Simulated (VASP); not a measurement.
## LaCrSb3: energy above the fitted minimum against volume, fitted and tested on a withheld row

System: LaCrSb3, 4 La, 4 Cr and 12 Sb in the cell, space group Pbcm. From the study “A VASP study of LaCrSb3 (LDA + U): structure first, properties next”.

Method: Birch-Murnaghan fit, LDA, DFT+U (Cr d 4 eV); plane waves and PAW (VASP 6.6.1). Spin-orbit coupling is left out, and with elements this heavy it would split and shift bands near the Fermi level. The k-sampling is coarse for a metal, so the Fermi level, moments, pressures and the shape of the cell carry errors. Only the typed magnetic starts were tried, so the magnetic ground state may differ and with it the other results. No search among competing phases was made, and a listed structure need not be the one stable at ambient conditions. All values are for a static lattice at zero temperature.

The table, with one value held back:

| volume (Å³/atom) | energy above the fitted minimum (eV/atom) |
| --- | --- |
| 23.621 | 0.02486 |
| 24.124 | 0.01099 |
| 24.626 | 0.00292 |
| 25.129 | ? |
| 25.632 | 0.00177 |
| 26.134 | 0.00767 |
| 26.637 | 0.01732 |

**Question.** Choose a law, fit it, and give the withheld energy above the fitted minimum (volume = 25.129 Å³/atom).

**Law.** Energy against volume follows the Birch–Murnaghan form, which is a polynomial in the Eulerian strain: third order, a cubic in t = (V/25.129)^(−2/3) − 1. In symbols, E = c0 + c1 t + c2 t² + c3 t³, with energy above the fitted minimum in eV/atom.

**Fit.** Least squares on 6 rows gives c0 = 1.9886e-5, c1 = 0.0368151, c2 = 12.997 and c3 = 3.09239.

| volume (Å³/atom) | t | computed | fit | computed − fit |
| --- | --- | --- | --- | --- |
| 23.621 | 0.042121 | 0.02486 | 0.024860 | 0.000000 |
| 24.124 | 0.027584 | 0.01099 | 0.010989 | 0.000001 |
| 24.626 | 0.013571 | 0.00292 | 0.002921 | -0.000001 |
| 25.632 | -0.013126 | 0.00177 | 0.001769 | 0.000001 |
| 26.134 | -0.025804 | 0.00767 | 0.007671 | -0.000001 |
| 26.637 | -0.038107 | 0.01732 | 0.017320 | 0.000000 |

The slope vanishes at t = -0.001417, so the minimum lies at V = 25.129 × (1 + t)^(−3/2) = 25.18 Å³/atom. There B = V d²E/dV² = (4/9)(1 + t)² (d²E/dt²) / V = 73.2 GPa.

**Prediction.** At volume = 25.129 Å³/atom, t = 0, so the law predicts 0.000020 eV/atom. The computed value is 0.00003 eV/atom, 0.000010 above the prediction. The row lies between fitted rows, so this is an interpolation.

Wall times in the study that this comes from, which may hold more runs than are used here (VASP, LDA+U, spin-polarised, LaCrSb3, 20 atoms, cutoff 400 eV), all on 8 MPI ranks of Intel Xeon 6975P-C (Granite Rapids), shared host:

| run | k-mesh | runs | wall time |
| --- | --- | --- | --- |
| cell relaxation | 2×3×3 | 2 | 1.8 to 18 min each |
| SCF | 2×3×3 | 8 | 91 s to 1.9 min each |
| SCF and bands | 2×3×3 | 1 | 19 min |
| SCF and DOS | 3×5×5 | 1 | 6.9 min |

[Hosts, paths, dates, database ids (printed as entryN), source tags and the programs' standing remarks are cut or masked in the printed files.]

[A measured line is paired with the nearest computed mode of its activity, which favours agreement.]

[In band tables of VASP the shares of atoms and orbitals are scaled to a sum of 1 inside the atoms' spheres.]
